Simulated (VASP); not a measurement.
# WN2: band edges, masses and strain, part 6 of 11

Wanted: where the band edges of WN2 lie, how heavy the carriers are and how strain moves the gap. The start is a computed cell from the Materials Project.

VASP 6.6.1, plane waves and PAW; the level of theory is named at each step.

So far, least gap on mesh and path (eV): step 3 (bands on a dense mesh, LDA) 1.16; step 5 (bands with spin-orbit coupling, LDA, spin-orbit coupling) 0.842; step 8 (bands on the mesh of the strain series, LDA) 1.15.

### Step 9. Strained cell, atoms relaxed, strain hydrostatic -0.5 %

Level of this step: LDA; plane waves and PAW (W, N) (VASP).

Strain can move atoms inside the cell where symmetry leaves them free, so a relaxation comes before the gap is read.

File INCAR:

```
SYSTEM = WN2
PREC = Accurate
ENCUT = 520
EDIFF = 1E-06
NELM = 100
ISMEAR = 0
SIGMA = 0.02
LREAL = .FALSE.
ALGO = Normal
GGA = CA
NBANDS = 14
LASPH = .TRUE.
LORBIT = 11
LWAVE = .FALSE.
LCHARG = .FALSE.
KPAR = 4
IBRION = 2
NSW = 30
ISIF = 2
EDIFFG = -0.003
```

File POSCAR:

```
WN2
1.0
    2.9018299917      0.0000000000      0.0000000000
   -1.4509149959      2.5130584904      0.0000000000
    0.0000000000      0.0000000000      3.8816034550
W N
1 2
Direct
    0.6666666670      0.3333333330      0.5000000000
    0.0000000000      0.0000000000      0.8186871554
    0.0000000000      0.0000000000      0.1813128446
```

File KPOINTS:

```
Automatic mesh
0
Gamma
10 10 8
0 0 0
```

The projector-augmented-wave data sets are W and N (LDA family, release 64).

Launch:

```sh
$ mpirun -np 4 vasp_std
```

What it wrote:

```text
[... set-up lines as in an earlier step ...]
 entering main loop
       N       E                     dE             d eps       ncg     rms          rms(c)
DAV:   1     0.504697522828E+02    0.50470E+02   -0.79080E+03  1960   0.107E+03
DAV:   2    -0.339882212870E+02   -0.84458E+02   -0.77677E+02  2552   0.244E+02
DAV:   3    -0.374345924680E+02   -0.34464E+01   -0.34010E+01  2410   0.471E+01
DAV:   4    -0.374628015313E+02   -0.28209E-01   -0.28195E-01  2282   0.437E+00
DAV:   5    -0.374630567617E+02   -0.25523E-03   -0.25520E-03  2366   0.362E-01    0.381E+01
DAV:   6    -0.344229208137E+02    0.30401E+01   -0.86581E+00  2328   0.273E+01    0.125E+01
DAV:   7    -0.341025718576E+02    0.32035E+00   -0.12432E+00  2340   0.119E+01    0.118E+01
DAV:   8    -0.340181546916E+02    0.84417E-01   -0.17040E-01  2440   0.427E+00    0.186E+00
DAV:   9    -0.340122886315E+02    0.58661E-02   -0.24077E-02  2260   0.141E+00    0.732E-01
DAV:  10    -0.340119719809E+02    0.31665E-03   -0.15184E-03  2440   0.306E-01    0.772E-02
DAV:  11    -0.340119722407E+02   -0.25987E-06   -0.53246E-05  2344   0.571E-02    0.546E-02
DAV:  12    -0.340119727526E+02   -0.51189E-06   -0.62947E-06  2544   0.211E-02
   1 F= -.34011973E+02 E0= -.34011973E+02  d E =-.340120E+02
 curvature:   0.00 expect dE= 0.000E+00 dE for cont linesearch  0.000E+00
 trial: gam= 0.00000 g(F)=  0.413E-03 g(S)=  0.000E+00 ort = 0.000E+00 (trialstep = 0.100E+01)
 search vector abs. value=  0.413E-03
 bond charge predicted
       N       E                     dE             d eps       ncg     rms          rms(c)
DAV:   1    -0.340117259457E+02    0.24630E-03   -0.82922E-02  2050   0.238E+00    0.986E-02
DAV:   2    -0.340117896353E+02   -0.63690E-04   -0.11195E-03  2608   0.324E-01    0.141E-01
DAV:   3    -0.340117840829E+02    0.55524E-05   -0.13168E-05  2176   0.355E-02    0.110E-01
DAV:   4    -0.340117727075E+02    0.11375E-04   -0.18913E-05  2434   0.421E-02    0.981E-03
DAV:   5    -0.340117727364E+02   -0.28951E-07   -0.21567E-06  2008   0.123E-02
   2 F= -.34011773E+02 E0= -.34011773E+02  d E =0.200016E-03
 trial-energy change:    0.000200  1 .order    0.000209   -0.000413    0.000831
 step:   0.3417(harm=  0.3320)  dis= 0.00108  next Energy=   -34.012044 (dE=-0.709E-04)
 bond charge predicted
       N       E                     dE             d eps       ncg     rms          rms(c)
DAV:   1    -0.340120262246E+02   -0.25352E-03   -0.35808E-02  2056   0.156E+00    0.632E-02
DAV:   2    -0.340120524376E+02   -0.26213E-04   -0.47607E-04  2602   0.212E-01    0.907E-02
DAV:   3    -0.340120499411E+02    0.24965E-05   -0.56675E-06  2158   0.232E-02    0.710E-02
DAV:   4    -0.340120448620E+02    0.50791E-05   -0.87015E-06  2434   0.285E-02    0.594E-03
DAV:   5    -0.340120448797E+02   -0.17665E-07   -0.99200E-07  1550   0.824E-03
   3 F= -.34012045E+02 E0= -.34012045E+02  d E =-.721270E-04
 curvature:  -0.17 expect dE=-0.870E-10 dE for cont linesearch -0.870E-10
 trial: gam=-0.00113 g(F)=  0.524E-09 g(S)=  0.000E+00 ort = 0.465E-06 (trialstep = 0.868E+00)
 search vector abs. value=  0.100E-09
 reached required accuracy - stopping structural energy minimisation
```

Elapsed: 15 s, on 4 MPI ranks of Intel Xeon Platinum 8488C (Sapphire Rapids), shared host; peak memory 0.61 GiB; 54 s of CPU time.

From OUTCAR (step 9):

```text
   ENCUT  =  520.0 eV  38.22 Ry    6.18 a.u.   5.40  5.40  7.22*2*pi/ulx,y,z

   NELECT =      16.0000    total number of electrons

 E-fermi :   8.0500

 k-point     1 :       0.0000    0.0000    0.0000
  band No.  band energies     occupation
    ...
      4       1.9183      2.00000
      5       1.9183      2.00000
      6       5.9866      2.00000
      7       5.9866      2.00000
      8       6.8382      2.00000
      9       9.3852      0.00000
     10       9.3852      0.00000
     11      11.7902      0.00000
     12      12.4315      0.00000
     13      12.4315      0.00000
    ...

  Total       -1.1543722     -1.1543722     -0.9034159      0.0000000     -0.0000000      0.0000000
  in kB      -65.3387337    -65.3387337    -51.1343296      0.0000000     -0.0000000      0.0000000
  external PRESSURE =     -60.6039323 kB  Pullay stress =       0.0000000 kB

 POSITION                                       TOTAL-FORCE (eV/Angst)
 -----------------------------------------------------------------------------------
      1.45091      0.83769      1.94080         0.000000     -0.000000     -0.000000
      0.00000      0.00000      3.17890        -0.000000      0.000000      0.000074
      0.00000      0.00000      0.70271        -0.000000     -0.000000     -0.000074
 -----------------------------------------------------------------------------------
    total drift:                                0.000000     -0.000000      0.000000

  FREE ENERGIE OF THE ION-ELECTRON SYSTEM (eV)
  ---------------------------------------------------
  free  energy   TOTEN  =       -34.0120448797 eV

  energy  without entropy=      -34.0120448797  energy(sigma->0) =      -34.01204488

[... 4 parts as in an earlier step ...]

[... 13 further parts left out ...]
```

Hardly anything moved in the relaxation; the energy changed by under 0.2 meV an atom.

This step gave:

- SCF cycles: 22
- bands: 14
- free energy (TOTEN): -34.01 eV
- Fermi energy: 8.05 eV
- pressure: -6.060 GPa
- valence top at k: 0.3, 0.3, 0.5
- conduction bottom at k: 0, 0, 0
- gap on the k-mesh: 1.425 eV
- least direct gap on the k-mesh: 1.486 eV

### Step 10. Bands of the strained cell, strain hydrostatic -0.5 %

The gap is read at the strained, relaxed geometry.

INCAR: that of step 9 with these lines changed.

```diff
@@ -10,3 +10,3 @@
 GGA = CA
-NBANDS = 14
+NBANDS = 21
 LASPH = .TRUE.
@@ -16,5 +16,2 @@
 KPAR = 4
-IBRION = 2
-NSW = 30
 ISIF = 2
-EDIFFG = -0.003
```

File POSCAR:

```
WN2
1.0
    2.9018299917      0.0000000000      0.0000000000
   -1.4509149959      2.5130584904      0.0000000000
    0.0000000000      0.0000000000      3.8816034550
W N
1 2
Direct
    0.6666666670      0.3333333330      0.5000000000
    0.0000000000      0.0000000000      0.8189649801
    0.0000000000      0.0000000000      0.1810350199
```

KPOINTS is that of step 9.

File KPOINTS_OPT:

```
Line mode
16
Line-mode
Reciprocal
  0.00000000   0.00000000   0.00000000 GAMMA
  0.50000000   0.00000000   0.00000000 M

  0.50000000   0.00000000   0.00000000 M
  0.33333333   0.33333333   0.00000000 K

  0.33333333   0.33333333   0.00000000 K
  0.00000000   0.00000000   0.00000000 GAMMA

  0.00000000   0.00000000   0.00000000 GAMMA
  0.00000000   0.00000000   0.50000000 A

  0.00000000   0.00000000   0.50000000 A
  0.50000000   0.00000000   0.50000000 L

  0.50000000   0.00000000   0.50000000 L
  0.33333333   0.33333333   0.50000000 H

  0.33333333   0.33333333   0.50000000 H
  0.00000000   0.00000000   0.50000000 A

  0.50000000   0.00000000   0.50000000 L
  0.50000000   0.00000000   0.00000000 M

  0.33333333   0.33333333   0.00000000 K
  0.33333333   0.33333333   0.50000000 H
```

Launch:

```sh
$ mpirun -np 4 vasp_std
```

What it wrote:

```text
[... set-up lines as in an earlier step ...]
 entering main loop
       N       E                     dE             d eps       ncg     rms          rms(c)
DAV:   1     0.411202583307E+02    0.41120E+02   -0.73734E+03  2940   0.716E+02
DAV:   2    -0.350671445027E+02   -0.76187E+02   -0.69969E+02  3587   0.181E+02
DAV:   3    -0.374587308313E+02   -0.23916E+01   -0.23616E+01  3480   0.283E+01
DAV:   4    -0.374650513000E+02   -0.63205E-02   -0.63196E-02  3255   0.165E+00
DAV:   5    -0.374650679916E+02   -0.16692E-04   -0.16692E-04  3405   0.816E-02    0.380E+01
DAV:   6    -0.344162251109E+02    0.30488E+01   -0.22734E+00  3431   0.182E+01    0.122E+01
DAV:   7    -0.341054797921E+02    0.31075E+00   -0.57109E-01  3161   0.809E+00    0.120E+01
DAV:   8    -0.340205283641E+02    0.84951E-01   -0.13481E-01  3371   0.300E+00    0.237E+00
DAV:   9    -0.340124426512E+02    0.80857E-02   -0.19104E-02  3185   0.102E+00    0.940E-01
DAV:  10    -0.340120467435E+02    0.39591E-03   -0.11754E-03  3381   0.203E-01    0.616E-02
DAV:  11    -0.340120447442E+02    0.19993E-05   -0.57118E-05  3325   0.466E-02    0.554E-02
DAV:  12    -0.340120447855E+02   -0.41315E-07   -0.45720E-06  3363   0.145E-02
   1 F= -.34012045E+02 E0= -.34012045E+02  d E =-.837420E-50
 Start KPOINTS_OPT (optional k-point list driver)
k-point batch [1-70\144]
       N       E                     dE             ncg
DAV:   1     0.577617121973E+04   -0.22800E+05     2940
DAV:   2     0.269493800771E+03   -0.55067E+04     3573
DAV:   3     0.945313714180E+02   -0.17496E+03     3478
DAV:   4     0.940227457753E+02   -0.50863E+00     3295
DAV:   5     0.940208770877E+02   -0.18687E-02     3496
DAV:   6     0.940208660106E+02   -0.11077E-04     3254
DAV:   7     0.940208658838E+02   -0.12685E-06     2930
[...]
k-point batch [141-144\144]
       N       E                     dE             ncg
DAV:   1     0.454263216461E+05   -0.27622E+04      168
DAV:   2     0.451498256319E+05   -0.27650E+03      196
DAV:   3     0.451419578201E+05   -0.78678E+01      203
DAV:   4     0.451419328993E+05   -0.24921E-01      188
DAV:   5     0.451419327933E+05   -0.10598E-03      208
DAV:   6     0.451419327926E+05   -0.74185E-06      188
```

Wall time 17 s (4 MPI ranks); peak memory 0.72 GiB.

Parts of OUTCAR (step 10):

```text
   NELECT =      16.0000    total number of electrons

 E-fermi :   8.1664

 k-point     1 :       0.0000    0.0000    0.0000
  band No.  band energies     occupation
    ...
      4       1.9184      2.00000
      5       1.9184      2.00000
      6       5.9867      2.00000
      7       5.9867      2.00000
      8       6.8384      2.00000
      9       9.3855      0.00000
     10       9.3855      0.00000
     11      11.7902      0.00000
     12      12.4317      0.00000
     13      12.4317      0.00000
    ...

  Total       -1.1544758     -1.1544758     -0.9047434      0.0000000     -0.0000000      0.0000000
  in kB      -65.3445961    -65.3445961    -51.2094723      0.0000000     -0.0000000      0.0000000
  external PRESSURE =     -60.6328882 kB  Pullay stress =       0.0000000 kB

 POSITION                                       TOTAL-FORCE (eV/Angst)
 -----------------------------------------------------------------------------------
      1.45091      0.83769      1.94080         0.000000      0.000000      0.000000
      0.00000      0.00000      3.17890        -0.000000     -0.000000     -0.000470
      0.00000      0.00000      0.70271        -0.000000      0.000000      0.000470
 -----------------------------------------------------------------------------------
    total drift:                                0.000000     -0.000000      0.000000

  FREE ENERGIE OF THE ION-ELECTRON SYSTEM (eV)
  ---------------------------------------------------
  free  energy   TOTEN  =       -34.0120447855 eV

  energy  without entropy=      -34.0120447855  energy(sigma->0) =      -34.01204479

[... 9 parts as in an earlier step ...]

[... 8 further parts left out ...]
```

Numbers from this step:

| Item | Value |
| --- | --- |
| SCF cycles | 12 |
| bands | 21 |
| Fermi energy | 8.166 eV |
| pressure | -6.063 GPa |
| least gap on mesh and path | 1.203 eV |
| least direct gap on mesh and path | 1.486 eV |
| valence top at k | 0.3333, 0.3333, 0.5 |
| conduction bottom at k | 0.2667, 0.2667, 0.5 |

The electronic bands at the labelled points (eV, zero at the valence-band top; v1 is the highest filled band, c1 the lowest empty one):

```
          point     v4     v3     v2     v1    c1    c2    c3    c4
              Γ  -6.20  -2.13  -2.13  -1.28  1.27  1.27  3.67  4.32
0.53 of the way  -5.49  -3.29  -2.59  -2.49  1.94  2.22  4.60  6.15
              M  -5.08  -3.99  -3.14  -2.35  3.17  3.36  5.49  7.39
0.53 of the way  -6.16  -5.50  -1.97  -1.44  2.06  4.33  5.03  7.77
              K  -7.24  -6.09  -1.48  -0.75  1.26  4.80  4.81  8.03
0.53 of the way  -5.65  -3.86  -2.51  -1.95  1.85  2.40  4.41  6.27
              Γ  -6.20  -2.13  -2.13  -1.28  1.27  1.27  3.67  4.32
0.47 of the way  -5.90  -3.12  -3.12  -1.74  2.07  2.07  3.93  4.27
              A  -5.11  -4.46  -4.46  -3.28  2.43  2.43  4.66  4.66
0.53 of the way  -6.02  -5.73  -2.78  -1.92  2.52  3.38  3.80  4.20
              L  -6.60  -5.58  -2.01  -1.04  3.85  3.85  4.21  4.63
0.53 of the way  -6.22  -5.04  -2.47  -0.62  1.98  3.19  4.39  5.04
              H  -6.28  -3.78  -3.72   0.00  1.72  1.84  4.31  5.69
0.53 of the way  -5.68  -5.50  -2.89  -1.83  2.32  3.35  3.93  4.30
              A  -5.11  -4.46  -4.46  -3.28  2.43  2.43  4.66  4.66
      jump to L  -6.60  -5.58  -2.01  -1.04  3.85  3.85  4.21  4.63
0.47 of the way  -6.26  -4.00  -2.23  -2.18  3.49  3.54  4.89  6.04
              M  -5.08  -3.99  -3.14  -2.35  3.17  3.36  5.49  7.39
      jump to K  -7.24  -6.09  -1.48  -0.75  1.26  4.80  4.81  8.03
0.47 of the way  -7.56  -4.66  -1.93  -1.06  1.50  3.11  5.58  6.37
              H  -6.28  -3.78  -3.72   0.00  1.72  1.84  4.31  5.69
```

Of the projections kept (W, N), the largest for each band there; the rest of the weight can lie on other orbitals:

```
point      v4      v3      v2      v1      c1      c2      c3      c4
    Γ  N 0.51  W 0.54  W 0.54  W 0.82  W 0.70  W 0.70  N 0.59  W 0.62
    M  N 0.84  W 0.61  N 0.61  W 0.87  W 0.86  W 0.99  W 0.62  W 0.55
    K  N 0.70  W 0.66  W 0.89  N 0.76  W 0.91  W 0.78  W 0.82  W 0.50
    Γ  N 0.51  W 0.54  W 0.54  W 0.82  W 0.70  W 0.70  N 0.59  W 0.62
    A  N 0.73  W 0.73  W 0.73  W 0.86  W 0.87  W 0.87  N 0.58  N 0.58
    L  N 0.81  W 0.63  W 0.81  N 0.68  W 0.93  W 0.87  W 0.67  W 0.78
```

Between step 8 and this run (strain hydrostatic -0.5 %) the value for the least gap on mesh and path moves from 1.15 eV to 1.20 eV.

### Step 11. Strained cell, atoms relaxed, strain hydrostatic 0.5 %

INCAR: that of step 10 with these lines changed.

```diff
@@ -10,3 +10,3 @@
 GGA = CA
-NBANDS = 21
+NBANDS = 14
 LASPH = .TRUE.
@@ -16,2 +16,5 @@
 KPAR = 4
+IBRION = 2
+NSW = 30
 ISIF = 2
+EDIFFG = -0.003
```

File POSCAR:

```
WN2
1.0
    2.9309941123      0.0000000000      0.0000000000
   -1.4654970561      2.5383153596      0.0000000000
    0.0000000000      0.0000000000      3.9206145450
W N
1 2
Direct
    0.6666666670      0.3333333330      0.5000000000
    0.0000000000      0.0000000000      0.8186871554
    0.0000000000      0.0000000000      0.1813128446
```

KPOINTS is that of step 10.

Launch:

```sh
$ mpirun -np 4 vasp_std
```

What it wrote:

```text
[... set-up lines as in an earlier step ...]
 entering main loop
       N       E                     dE             d eps       ncg     rms          rms(c)
DAV:   1     0.481104748881E+02    0.48110E+02   -0.78181E+03  1968   0.107E+03
DAV:   2    -0.340340672467E+02   -0.82145E+02   -0.75032E+02  2564   0.238E+02
DAV:   3    -0.374008633801E+02   -0.33668E+01   -0.33207E+01  2446   0.458E+01
DAV:   4    -0.374261836504E+02   -0.25320E-01   -0.25304E-01  2248   0.419E+00
[...]
DAV:  10    -0.339500725939E+02    0.33821E-03   -0.15046E-03  2500   0.296E-01    0.605E-02
DAV:  11    -0.339500711363E+02    0.14577E-05   -0.58263E-05  2320   0.610E-02    0.440E-02
DAV:  12    -0.339500718763E+02   -0.74005E-06   -0.71965E-06  2570   0.219E-02
   1 F= -.33950072E+02 E0= -.33950072E+02  d E =-.339501E+02
[...]
N       E                     dE             d eps       ncg     rms          rms(c)
DAV:   1    -0.339498831385E+02    0.18800E-03   -0.81873E-02  2026   0.235E+00    0.980E-02
DAV:   2    -0.339499482219E+02   -0.65083E-04   -0.10634E-03  2626   0.314E-01    0.134E-01
DAV:   3    -0.339499430952E+02    0.51268E-05   -0.12120E-05  2152   0.343E-02    0.104E-01
DAV:   4    -0.339499332819E+02    0.98133E-05   -0.17174E-05  2440   0.399E-02    0.756E-03
DAV:   5    -0.339499333010E+02   -0.19132E-07   -0.19302E-06  1870   0.115E-02
   2 F= -.33949933E+02 E0= -.33949933E+02  d E =0.138575E-03
 trial-energy change:    0.000139  1 .order    0.000131   -0.000415    0.000677
 step:   0.3702(harm=  0.3800)  dis= 0.00117  next Energy=   -33.950148 (dE=-0.764E-04)
[...]
N       E                     dE             d eps       ncg     rms          rms(c)
DAV:   1    -0.339501265917E+02   -0.19331E-03   -0.32482E-02  2020   0.148E+00    0.591E-02
DAV:   2    -0.339501522917E+02   -0.25700E-04   -0.42269E-04  2626   0.197E-01    0.814E-02
DAV:   3    -0.339501501263E+02    0.21653E-05   -0.48572E-06  2152   0.216E-02    0.629E-02
DAV:   4    -0.339501461608E+02    0.39655E-05   -0.71665E-06  2428   0.255E-02    0.460E-03
DAV:   5    -0.339501461710E+02   -0.10214E-07   -0.76305E-07  1164   0.723E-03
   3 F= -.33950146E+02 E0= -.33950146E+02  d E =-.742947E-04
[...]
reached required accuracy - stopping structural energy minimisation
```

Wall time 15 s (4 MPI ranks); peak memory 0.59 GiB; 55 s of CPU time.

Parts of OUTCAR (step 11):

```text
  Total       -2.9308349     -2.9308349     -3.4388909     -0.0000000      0.0000000      0.0000000
  in kB     -160.9856879   -160.9856879   -188.8923253     -0.0000000      0.0000000      0.0000000
  external PRESSURE =    -170.2879004 kB  Pullay stress =       0.0000000 kB

 POSITION                                       TOTAL-FORCE (eV/Angst)
 -----------------------------------------------------------------------------------
      1.46550      0.84611      1.96031        -0.000000      0.000000      0.000000
      0.00000      0.00000      3.20859         0.000000     -0.000000     -0.000334
      0.00000      0.00000      0.71203         0.000000     -0.000000      0.000334
 -----------------------------------------------------------------------------------
    total drift:                                0.000000     -0.000000      0.000000

  FREE ENERGIE OF THE ION-ELECTRON SYSTEM (eV)
  ---------------------------------------------------
  free  energy   TOTEN  =       -33.9501461710 eV

  energy  without entropy=      -33.9501461710  energy(sigma->0) =      -33.95014617

[... 2 parts as in an earlier step ...]

[... 2 further parts left out ...]
[key lines of the parts left out:]
E-fermi :   7.7192
```

No atom moved by 0.005 Å in the relaxation.

(Part 6 of 11 ends here.)

[Lines on the potential files, build, host, timing and source positions are cut from VASP's logs without a mark.]

[Logs are printed without paths, hosts, clocks, repeated set-up lines and the standing remarks that a program may print on its own settings, such as how far it seeks lower states.]

[Hosts, paths, dates, database ids (printed as entryN), source tags and the programs' standing remarks are cut or masked in the printed files.]

[In band tables of VASP the shares of atoms and orbitals are scaled to a sum of 1 inside the atoms' spheres.]
